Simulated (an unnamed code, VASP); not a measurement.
## Cross-check of SnSe between VASP and the unnamed code

Wanted: the spread between two codes on one cell, functional and k mesh. The cell is taken from a series of runs on this material, whose earlier steps may have relaxed, scaled, displaced or heated it; both programs get it as it stands.

Method: plane waves, with VASP 6.6.1 beside it; HSE06 with D3(BJ), in the unnamed code.

## 1. Starting point

The structure is orthorhombic, space group Pnma (No. 62). Conventional cell: a = 23.420 Å, b = 4.190 Å, c = 4.460 Å, α = 90.00°, β = 90.00°, γ = 90.00°. Sn has 4 Se at 2.83 to 3.32 Å nearest. Se has 4 Sn at 2.83 to 3.32 Å nearest. Farther neighbours and most contacts between anions are not listed.

## 2. The unnamed code: single point, HSE06 with D3(BJ)

Unnamed-code runs on PAW files that the input asks for by source.

With cell and atoms fixed, the geometry can't cause a difference; cores, projectors, grids and the points listed under the comparison can.

input.yaml reads:

```yaml
crystal:
  lattice:
    - [0.0, 4.19, 0.0]
    - [0.0, 0.0, 4.46]
    - [23.42, 0.0, 0.0]
  atoms:
    - { symbol: Sn, position: [0.25, 0.091, 0.9959291204] }
    - { symbol: Sn, position: [0.75, 0.591, 0.2478795901] }
    - { symbol: Sn, position: [0.25, 0.409, 0.4959291204] }
    - { symbol: Sn, position: [0.75, 0.909, 0.7478795901] }
    - { symbol: Se, position: [0.25, 0.016, 0.2381272417] }
    - { symbol: Se, position: [0.75, 0.516, 0.0056814688] }
    - { symbol: Se, position: [0.25, 0.484, 0.7381272417] }
    - { symbol: Se, position: [0.75, 0.984, 0.5056814688] }
kpoints:
  mp_grid: { grid: [3, 3, 2] }
hamiltonian:
  xc: hse06
  pseudopotentials: { kind: paw, source: dft }
  dispersion: d3bj
scf:
  occupations: { method: fixed }
  n_extra_bands: 6
  convergence: { dr2_threshold: 1.0e-09 }
output:
  eigenvalues: true
```

Launch:

```sh
dft run input.yaml --threads 16 --pin off --max-ram 73728MiB --backend cpu --events-out ev --progress --plain --runs-dir out
```

Numbers of over 12 decimals in the logs are rounded to 6 here.

The log of the run:

```text
scf.n_extra_bands = 6 over 76 filled bands (N_el = 152.0): the run solves 82 bands
Engine: dft, aarch64-unknown-linux-gnu
Pseudopotentials: kind: paw
Pseudopotential: Sn, paw, valence charge 22, recommended cutoff 640 eV (normal), Sn.paw
Pseudopotential: Se, paw, valence charge 16, recommended cutoff 580 eV (normal), Se.paw
Functional definition: HSE06
  parameter a = 0.25
  parameter omega = 0.11/bohr
  exchange = pbe_x - a*pbe_x_sr(omega) + a*exact_x_sr(omega)
  correlation = pbe_c
davidson cushion auto → on  (no smearing: the cushion is to keep the highest requested band from converging to the state above it; pin scf.eigensolver.cushion to override)
Crystal: 8 atoms, lattice volume = 437.659 Å³
Basis set: ecut = 640 eV, 16147 PW (Γ)
Bands: 82, of which v1, the nominal top of the filled ones, is band 76 counted from 1 (75 counted from 0)
Symmetry: 8 space group operations
Space group: Pnma (ITA 62), of the structure as read, at distance tolerance 7.6e-5 Å
k-points: 8 of 18
Non-local potential: Sn, projectors of the file, l = 0: 3, l = 1: 3, l = 2: 3, l = 3: 2
Non-local potential: Se, projectors of the file, l = 0: 2, l = 1: 2, l = 2: 3, l = 3: 1
PAW form: soft (Blöchl's): semilocal exchange-correlation on the pseudo side does not see the compensation charge
PAW frozen core: Sn, regenerated for the run's functional, and the local potential with it (the file was generated under x = pbe(κ = 0.804, μ = 0.219515), c = pbe(β = 0.066725))
PAW frozen core: Se, regenerated for the run's functional, and the local potential with it (the file was generated under x = pbe(κ = 0.804, μ = 0.219515), c = pbe(β = 0.066725))
PAW one-centre angular grid: Sn, 590 points (default); XC on 96 Gauss nodes
PAW one-centre angular grid: Se, 590 points (default); XC on 64 Gauss nodes
Initial density: superposition of atomic densities (neutral atoms: chi_scale 0, normalization atom)
Initial wavefunctions: pseudopotential atomic-orbital guess
Functional: x = pbe(κ = 0.804, μ = 0.219515), c = pbe(β = 0.066725), warm-up for x = pbe(κ = 0.804, μ = 0.219515) + 0.25 (exact − pbe) at short range (hse, ω = 0.207870 Å⁻¹), c = pbe(β = 0.066725); HSE06 as pw.x's `hse` composes it (authors' and Libxc's form: `xc: wpbeh`)
SCF iter   1: F=—  HF=-60782.155682 eV  |F-HF|=—  |Δ(HF+E_count)|=         —  Δρ=2.52e-2  dr2=8.57e0  ethr=1.00e-1  ⟨swp⟩=3.5  Hψ=1596  notcnv=0
preconditioner: auto → none  [insulator: Δε(μ)=2.024 eV  Ē_g=14.907 eV  n_scr=96 (ndim 8)  ℏωp=15.9 eV  f_vac=0.392]
SCF iter   2: F=—  HF=-60781.114009 eV  |F-HF|=—  |Δ(HF+E_count)|=    1.04e0  Δρ=2.04e-2  dr2=4.31e0  ethr=5.64e-3  ⟨swp⟩=4.5  Hψ=1727  notcnv=0
iter 3 solved again at ethr=1.92e-4 eV; its pass at ethr=2.83e-3 eV (dr2=2.92e-1 eV) is discarded
SCF iter   3: F=—  HF=-60780.225001 eV  |F-HF|=—  |Δ(HF+E_count)|=   8.89e-1  Δρ=5.59e-3  dr2=2.97e-1  ethr=1.92e-4  ⟨swp⟩=3.9  Hψ=3052  notcnv=0
SCF iter   4: F=—  HF=-60780.205480 eV  |F-HF|=—  |Δ(HF+E_count)|=   1.95e-2  Δρ=2.76e-3  dr2=1.50e-1  ethr=1.92e-4  ⟨swp⟩=3.6  Hψ=1602  notcnv=0
SCF iter   5: F=—  HF=-60780.181232 eV  |F-HF|=—  |Δ(HF+E_count)|=   2.42e-2  Δρ=1.17e-3  dr2=9.58e-3  ethr=9.89e-5  ⟨swp⟩=3.1  Hψ=1592  notcnv=0  defer=1
SCF iter   6: F=—  HF=-60780.179035 eV  |F-HF|=—  |Δ(HF+E_count)|=   2.20e-3  Δρ=4.19e-4  dr2=1.35e-3  ethr=6.30e-6  ⟨swp⟩=3.6  Hψ=1772  notcnv=0  defer=4
SCF iter   7: F=—  HF=-60780.179030 eV  |F-HF|=—  |Δ(HF+E_count)|=   4.74e-6  Δρ=1.59e-4  dr2=2.09e-4  ethr=8.85e-7  ⟨swp⟩=3.5  Hψ=1583  notcnv=0  defer=2
SCF iter   8: F=-60780.179043 eV  HF=-60780.179044 eV  |F-HF|=9.32e-7  |Δ(HF+E_count)|=   1.37e-5  Δρ=4.25e-5  dr2=9.04e-6  ethr=1.38e-7  ⟨swp⟩=3.5  Hψ=1674  notcnv=0  defer=2
SCF 1 stopped early in 8 iterations: F = -60780.179043 eV  dr2 = 9.04e-6
  greatest PAW one-centre occupation: 1.000 electrons in one spin orbital (limit 2), on the Sn atom at site 3 (counted from 0), in its partial waves of l = 0
Initial density: handed on by an earlier stage of this run
Initial wavefunctions: those handed on with the density
Functional: x = pbe(κ = 0.804, μ = 0.219515) + 0.25 (exact − pbe) at short range (hse, ω = 0.207870 Å⁻¹), c = pbe(β = 0.066725); HSE06 as pw.x's `hse` composes it (authors' and Libxc's form: `xc: wpbeh`)
Exchange kernel: α = 0.2500, screened, ω = 0.2079 Å⁻¹, Wigner–Seitz truncation, v(0) = 1015.4194 eV·Å³, q-mesh 3×3×2, nearest image of the exchange supercell L = 12.57 Å, pair-density grid 36×40×200, without the augmentation charges, whose exchange is taken in its separable form by FFT convolution over the k-point mesh (the finest that the files' search goes to), smooth part of the exact exchange by density-matrix convolution
Frozen-core exchange: fock
SCF iter   1: F=—  HF=-60801.668789 eV  |F-HF|=—  |Δ(HF+E_count)|=         —  Δρ=4.03e-3  dr2=1.41e-1  ethr=5.95e-8  ⟨swp⟩=9.4  Hψ=4010  notcnv=0
preconditioner: auto → none  [insulator: Δε(μ)=1.835 eV  Ē_g=7.616 eV  n_scr=96 (ndim 8)  ℏωp=11.2 eV  f_vac=0.415]
[...]
SCF 2 stopped early in 7 iterations: F = -60801.648304 eV  dr2 = 1.86e-5
hybrid outer 1: dexx = +4.230e-2 eV, tail = 9.47e-5 eV
Exchange kernel: α = 0.2500, screened, ω = 0.2079 Å⁻¹, Wigner–Seitz truncation, v(0) = 1015.4194 eV·Å³, q-mesh 3×3×2, nearest image of the exchange supercell L = 12.57 Å, pair-density grid 36×40×200, without the augmentation charges, whose exchange is taken in its separable form by FFT convolution over the k-point mesh (the finest that the files' search goes to), smooth part of the exact exchange by density-matrix convolution
Frozen-core exchange: fock
SCF iter   1: F=—  HF=-60801.649310 eV  |F-HF|=—  |Δ(HF+E_count)|=         —  Δρ=4.31e-5  dr2=1.09e-5  ethr=3.11e-7  ⟨swp⟩=3.4  Hψ=1494  notcnv=0
preconditioner: auto → none  [insulator: Δε(μ)=1.772 eV  Ē_g=7.549 eV  n_scr=96 (ndim 8)  ℏωp=11.2 eV  f_vac=0.416]
SCF iter   2: F=—  HF=-60801.649312 eV  |F-HF|=—  |Δ(HF+E_count)|=   1.84e-6  Δρ=2.69e-5  dr2=5.69e-6  ethr=6.19e-9  ⟨swp⟩=4.0  Hψ=2303  notcnv=0
iter 3 solved again at ethr=6.98e-11 eV; its pass at ethr=2.73e-9 eV (dr2=1.06e-7 eV) is discarded
SCF iter   3: F=—  HF=-60801.649310 eV  |F-HF|=—  |Δ(HF+E_count)|=   1.59e-6  Δρ=7.45e-6  dr2=1.70e-6  ethr=6.98e-11  ⟨swp⟩=4.0  Hψ=3490  notcnv=0
eigensolver tolerance schedule: the retry pair's looser diagonalisation over-reported the residual by 0.14 of it (diagonalisation noise at 0.14 of the residual, at the tolerance the schedule requests for it); recorded, not acted on — ethr = c·dr2/N_el stays at c = 1.0e-1
SCF iter   4: F=—  HF=-60801.649322 eV  |F-HF|=—  |Δ(HF+E_count)|=   1.21e-5  Δρ=1.04e-5  dr2=5.46e-7  ethr=6.12e-11  ⟨swp⟩=5.5  Hψ=2613  notcnv=0  defer=2
SCF iter   5: F=—  HF=-60801.649322 eV  |F-HF|=—  |Δ(HF+E_count)|=   1.14e-7  Δρ=3.92e-6  dr2=4.28e-7  ethr=6.12e-11  ⟨swp⟩=4.0  Hψ=2110  notcnv=0
SCF iter   6: F=—  HF=-60801.649324 eV  |F-HF|=—  |Δ(HF+E_count)|=   1.58e-6  Δρ=4.08e-6  dr2=9.15e-8  ethr=2.22e-11  ⟨swp⟩=5.9  Hψ=1872  notcnv=0  defer=6
SCF iter   7: F=—  HF=-60801.649324 eV  |F-HF|=—  |Δ(HF+E_count)|=   2.25e-7  Δρ=1.93e-6  dr2=1.87e-8  ethr=2.22e-11  ⟨swp⟩=5.4  Hψ=1898  notcnv=0  defer=4
SCF iter   8: F=—  HF=-60801.649324 eV  |F-HF|=—  |Δ(HF+E_count)|=   3.54e-8  Δρ=4.55e-7  dr2=1.34e-9  ethr=9.64e-12  ⟨swp⟩=5.4  Hψ=2229  notcnv=0  defer=4
SCF iter   9: F=-60801.649324 eV  HF=-60801.649324 eV  |F-HF|=1.60e-10  |Δ(HF+E_count)|=  6.33e-10  Δρ=1.70e-7  dr2=1.66e-10  ethr=5.96e-12 (applied; sched 1.00e-12)  ⟨swp⟩=6.6  Hψ=1552  notcnv=0
SCF 3 converged in 9 iterations: F = -60801.649324 eV  dr2 = 1.66e-10
hybrid outer 2: dexx = +2.201e-5 eV, tail = 4.78e-8 eV, Δε = 4.79e-3 eV (about 1.09e-4 eV left of the loop's levels)
hybrid SCF converged: 2 outer / 16 inner (+8 warm-up), last move |dexx| = 2.20e-5 eV, tail = 4.78e-8 eV
Stability not checked: this state was not tested for a lower state beside it, because the functional holds exact exchange (a hybrid, or Hartree-Fock), whose exchange loop this test does not read (fock_operator; see scf.lower_state_search)
Free energy (F): -60801.649324 eV
Frozen-core exchange: fock
Harris-Foulkes:  -60801.649324 eV  (|F-HF|=1.60e-10)
Internal energy: -60801.649324 eV  (E = F + TS)
E sigma→0 (E₀):  -60801.649324 eV
Fermi energy:    2.078101 eV
--- Per-component energies (eV) ---
  E_band       = -6068.784443
  E_kinetic    = 3930.020527
  E_local      = -42699.926885  (includes V_loc(G=0)·N_el)
  E_nonlocal   = -1566.148909
  E_hartree    = 17863.072219
  E_xc         = -1195.355583
  E_vxc        = -1244.802588  (∫ρ·V_xc dr)
  E_exx        = -685.421144  (= α·E_x^exact, valence–valence)
  E_paw        = -23378.128264  (= ΣΔE_a)
  E_vpaw       = 1156.770997  (= ΣTr[D̂ρ^β])
  E_aug_tail   = -0.000808  (compensation charges beyond the density's cutoff)
  E_ewald      = -13060.979453
  E_disp       = -1.919957  (pairwise vdW)
  E_core_change = -6.861068  (= ΣΔE_core)
  E_smearing   = -0.000000  (= −TS)
  E_closure    = -0.000000  (closes the sum)
  Σ components = -60801.649324   (vs F -60801.649324, Δ=0.00e0)
--- Band table (eV; the first three rows and the last of 8) ---
  k-point 0: bands = [... 72 lower, 0.2116, 0.2156, 0.2191, 0.2374, 4.8095, 4.8845, 5.2379, 5.2748, ... 2 higher]
  k-point 1: bands = [... 72 lower, 0.2095, 0.2095, 0.2177, 0.2177, 4.8433, 4.8433, 5.2595, 5.2595, ... 2 higher]
  k-point 2: bands = [... 72 lower, 2.0656, 2.0685, 2.0757, 2.0781, 3.8495, 3.8741, 4.1359, 4.1372, ... 2 higher]
  k-point 7: bands = [... 72 lower, 0.9730, 0.9730, 1.0746, 1.0746, 4.0213, 4.0213, 4.1995, 4.1995, ... 2 higher]
```

Wall time 78 s (16 threads of Arm Neoverse V2, shared host); peak memory 22 GiB.

## 3. VASP: single point, HSE06 with D3(BJ)

The same cell, functional and mesh now go to VASP, with its own data sets.

Lines of VASP's logs that name or quote its potential files are left out.

The run reads the wave functions of an earlier VASP run, which isn't shown here.

INCAR reads:

```
SYSTEM = SnSe
PREC = Accurate
ENCUT = 400
EDIFF = 1E-06
NELM = 100
ISMEAR = 0
SIGMA = 0.01
LREAL = .FALSE.
ALGO = Normal
LHFCALC = .TRUE.
AEXX = 0.25
GGA = PE
HFSCREEN = 0.208
IVDW = 12
VDW_S6 = 1
VDW_S8 = 2.31
VDW_A1 = 0.383
VDW_A2 = 5.685
LASPH = .TRUE.
NBANDS = 49
PRECFOCK = Fast
LORBIT = 11
LWAVE = .FALSE.
LCHARG = .FALSE.
KPAR = 2
NCORE = 8
ISIF = 2
```

POSCAR reads:

```
SnSe
1.0
    0.0000000000      4.1900000000      0.0000000000
    0.0000000000      0.0000000000      4.4600000000
   23.4200000000      0.0000000000      0.0000000000
Sn Se
4 4
Direct
    0.2500000000      0.0910000000      0.9959291204
    0.7500000000      0.5910000000      0.2478795901
    0.2500000000      0.4090000000      0.4959291204
    0.7500000000      0.9090000000      0.7478795901
    0.2500000000      0.0160000000      0.2381272417
    0.7500000000      0.5160000000      0.0056814688
    0.2500000000      0.4840000000      0.7381272417
    0.7500000000      0.9840000000      0.5056814688
```

KPOINTS reads:

```
Automatic mesh
0
Gamma
3 3 2
0 0 0
```

The projector-augmented-wave data sets are Sn_d and Se (PBE family, release 64).

Launch:

```sh
mpirun -np 16 vasp_std
```

The log of the run:

```text
[banner, memory and clock lines left out]
running   16 mpi-ranks, on    1 nodes
 distrk:  each k-point on    8 cores,    2 groups
 distr:  one band on    8 cores,    1 groups

 POSCAR found type information on POSCAR SnSe
 POSCAR found :  2 types and       8 ions
 LDA part: xc-table for (Slater+PW92), standard interpolation
 found WAVECAR, reading the header
 POSCAR, INCAR and KPOINTS ok, starting setup
 FFT: planning ... GRIDC
 FFT: planning ... GRID_SOFT
 FFT: planning ... GRID
 reading WAVECAR
 the WAVECAR file was read successfully
 initial charge from wavefunction
 entering main loop
       N       E                     dE             d eps       ncg     rms          rms(c)
DAV:   1    -0.359116786994E+02   -0.35912E+02   -0.16021E+00   814   0.821E+00    0.280E+00
DAV:   2    -0.359271429632E+02   -0.15464E-01   -0.16362E-01   906   0.161E+00    0.187E+00
DAV:   3    -0.359122325641E+02    0.14910E-01   -0.29541E-02  1070   0.660E-01    0.112E+00
DAV:   4    -0.359118129556E+02    0.41961E-03   -0.85504E-03   924   0.328E-01    0.630E-01
DAV:   5    -0.359113876233E+02    0.42533E-03   -0.75063E-04   876   0.157E-01    0.346E-01
DAV:   6    -0.359110780845E+02    0.30954E-03   -0.40476E-04   931   0.854E-02    0.173E-01
DAV:   7    -0.359110269488E+02    0.51136E-04   -0.15964E-04   844   0.405E-02    0.852E-02
DAV:   8    -0.359110132466E+02    0.13702E-04   -0.21004E-05   739   0.185E-02    0.458E-02
DAV:   9    -0.359110100654E+02    0.31812E-05   -0.70618E-06   714   0.121E-02    0.262E-02
DAV:  10    -0.359110117116E+02   -0.16461E-05   -0.37607E-06   708   0.800E-03    0.155E-02
DAV:  11    -0.359110134316E+02   -0.17200E-05   -0.98739E-07   504   0.483E-03    0.943E-03
DAV:  12    -0.359110145726E+02   -0.11411E-05   -0.55497E-07   510   0.362E-03    0.605E-03
DAV:  13    -0.359110152860E+02   -0.71338E-06   -0.27304E-07   465   0.269E-03
   1 F= -.37830524E+02 E0= -.37830524E+02  d E =-.192731E-31
```

Parts of OUTCAR (step 3):

```text
ion  position               nearest neighbor table
   1  0.250  0.091  0.996-   6 2.83   6 2.83
   2  0.750  0.591  0.248-   5 2.83   5 2.83
   3  0.250  0.409  0.496-   8 2.83   8 2.83
   4  0.750  0.909  0.748-   7 2.83   7 2.83
   5  0.250  0.016  0.238-   2 2.83   2 2.83
   6  0.750  0.516  0.006-   1 2.83   1 2.83
   7  0.250  0.484  0.738-   4 2.83   4 2.83
   8  0.750  0.984  0.506-   3 2.83   3 2.83

  LATTYP: Found a simple orthorhombic cell.
 ALAT       =     4.1900000000
 B/A-ratio  =     1.0644391408
 C/A-ratio  =     5.5894988067

 Subroutine GETGRP returns: Found  8 space group operations
 (whereof  1 operations were pure point group operations)

The static configuration has the point symmetry C_1 .
 The point group associated with its full space group is D_2h.

 Found      8 irreducible k-points:

   k-points           NKPTS =      8   k-points in BZ     NKDIM =     18   number of bands    NBANDS=     49

   dimension x,y,z NGX =    28 NGY =   30 NGZ =  160
   dimension x,y,z NGXF=    56 NGYF=   60 NGZF=  320

   ENCUT  =  400.0 eV  29.40 Ry    5.42 a.u.   6.83  7.27 38.19*2*pi/ulx,y,z

   NELECT =      80.0000    total number of electrons

 k-points in reciprocal lattice and weights: Automatic mesh
   0.00000000  0.00000000  0.00000000       0.056
   0.33333333  0.00000000  0.00000000       0.111
   0.00000000  0.33333333  0.00000000       0.111
   0.33333333  0.33333333  0.00000000       0.222
   0.00000000  0.00000000  0.50000000       0.056
   0.33333333  0.00000000  0.50000000       0.111
   0.00000000  0.33333333  0.50000000       0.111
   0.33333333  0.33333333  0.50000000       0.222

  exchange ACFDT corr.  =         0.00000000  see jH, gK, PRB 81, 115126

 average (electrostatic) potential at core
       1-100.9710       2-100.9710       3-100.9710       4-100.9710       5 -53.5334
       6 -53.5334       7 -53.5334       8 -53.5334

 E-fermi :  -0.2880

 k-point     1 :       0.0000    0.0000    0.0000
  band No.  band energies     occupation
    ...
     36      -2.2350      2.00000
     37      -2.2315      2.00000
     38      -2.2274      2.00000
     39      -2.2240      2.00000
     40      -2.2045      2.00000
     41       2.3581      0.00000
     42       2.4327      0.00000
     43       2.7850      0.00000
     44       2.8213      0.00000
     45       3.9935      0.00000
    ...

 k-point     2 :       0.3333    0.0000    0.0000
  band No.  band energies     occupation
    ...
     36      -1.6610      2.00000
     37      -0.7873      2.00000
     38      -0.7776      2.00000
     39      -0.7694      2.00000
     40      -0.7620      2.00000
     41       1.5559      0.00000
     42       1.5921      0.00000
     43       1.5945      0.00000
     44       1.6024      0.00000
     45       2.8077      0.00000
    ...

 k-point     3 :       0.0000    0.3333    0.0000
  band No.  band energies     occupation
    ...
     36      -1.6699      2.00000
     37      -0.3819      2.00000
     38      -0.3787      2.00000
     39      -0.3717      2.00000
     40      -0.3692      2.00000
     41       1.4033      0.00000
     42       1.4279      0.00000
     43       1.6901      0.00000
     44       1.6912      0.00000
     45       2.9139      0.00000
    ...

 Edisp (eV)   -1.91951

  Total      -2.70501   -10.91104   -11.69455     0.00000    -0.00000     0.00000
  in kB      -9.90248   -39.94302   -42.81130     0.00000    -0.00000     0.00000
  external pressure =      -30.89 kB  Pullay stress =        0.00 kB

  energy-cutoff  :      400.00
  volume of cell :      437.66
      direct lattice vectors                 reciprocal lattice vectors
     0.000000000  4.190000000  0.000000000     0.000000000  0.238663484  0.000000000
     0.000000000  0.000000000  4.460000000     0.000000000  0.000000000  0.224215247
    23.420000000  0.000000000  0.000000000     0.042698548  0.000000000  0.000000000

 POSITION                                       TOTAL-FORCE (eV/Angst)
 -----------------------------------------------------------------------------------
     23.32466      1.04750      0.40586         0.314956     -0.000000      0.798483
      5.80534      3.14250      2.63586        -0.314956     -0.000000      0.798483
     11.61466      1.04750      1.82414         0.314956     -0.000000     -0.798483
     17.51534      3.14250      4.05414        -0.314956     -0.000000     -0.798483
      5.57694      1.04750      0.07136         0.277110      0.000000     -0.793380
      0.13306      3.14250      2.30136        -0.277110      0.000000     -0.793380
     17.28694      1.04750      2.15864         0.277110      0.000000      0.793380
     11.84306      3.14250      4.38864        -0.277110      0.000000      0.793380
 -----------------------------------------------------------------------------------
    total drift:                               -0.000015      0.000000      0.000005

  FREE ENERGIE OF THE ION-ELECTRON SYSTEM (eV)
  ---------------------------------------------------
  free  energy   TOTEN  =       -37.8305236908 eV

  energy  without entropy=      -37.8305236908  energy(sigma->0) =      -37.83052369

 total charge
# of ion       s       p       d       tot
------------------------------------------
    1        1.415   0.615   9.971  12.001
    2        1.415   0.615   9.971  12.001
    3        1.415   0.615   9.971  12.001
    4        1.415   0.615   9.971  12.001
    5        1.491   2.308   0.014   3.813
    6        1.491   2.308   0.014   3.813
    7        1.491   2.308   0.014   3.813
    8        1.491   2.308   0.014   3.813
--------------------------------------------------
tot         11.624  11.691  39.939  63.255

[... 3 further parts left out ...]
```

The k-mesh is coarse for exact exchange; levels may shift by about 0.1 eV on a finer one.

## 4. Side by side

Known differences besides the potentials themselves: exact exchange at q = 0 is treated differently, which shows on coarse meshes; VASP keeps PBE cores, the unnamed code makes them for the functional; fixed occupations in the unnamed code, narrow Gaussian smearing in VASP; the data sets hold 152 valence electrons in the unnamed code (on PAW files that the input asks for by source) and 80 in VASP; the cutoff is 640 eV in the unnamed code and 400 eV in VASP; VASP takes a coarser grid for exact exchange (PRECFOCK = Fast). Total energies have different zeros and are not compared.

Compared:

```
              quantity  unnamed  VASP  difference
gap on the k mesh (eV)   1.771  1.772      -0.001
```

A gap on the mesh is an upper bound, since the band edges may lie between its points.

## 5. Summary of results

- difference in gap on the k mesh (single point, HSE06 with D3(BJ)): -0.0011 eV

The difference in gap on the k mesh is -0.0011 eV (single point, HSE06 with D3(BJ)), within the 0.08 eV picked in this series as the mark of a large difference. The data sets hold unlike numbers of valence electrons (152 in the unnamed code and 80 in VASP), so part of the differences may come from the potentials. Such differences can come from data sets, numerical settings and the points named under the comparisons, not from the functional's error against experiment.

[Lines on the potential files, build, host, timing and source positions are cut from VASP's logs without a mark.]

[Logs are printed without paths, hosts, clocks, repeated set-up lines and the standing remarks that a program may print on its own settings, such as how far it seeks lower states.]

[Hosts, paths, dates, database ids (printed as entryN), source tags and the programs' standing remarks are cut or masked in the printed files.]

[VASP runs that did not converge can be left out without a line of their own.]
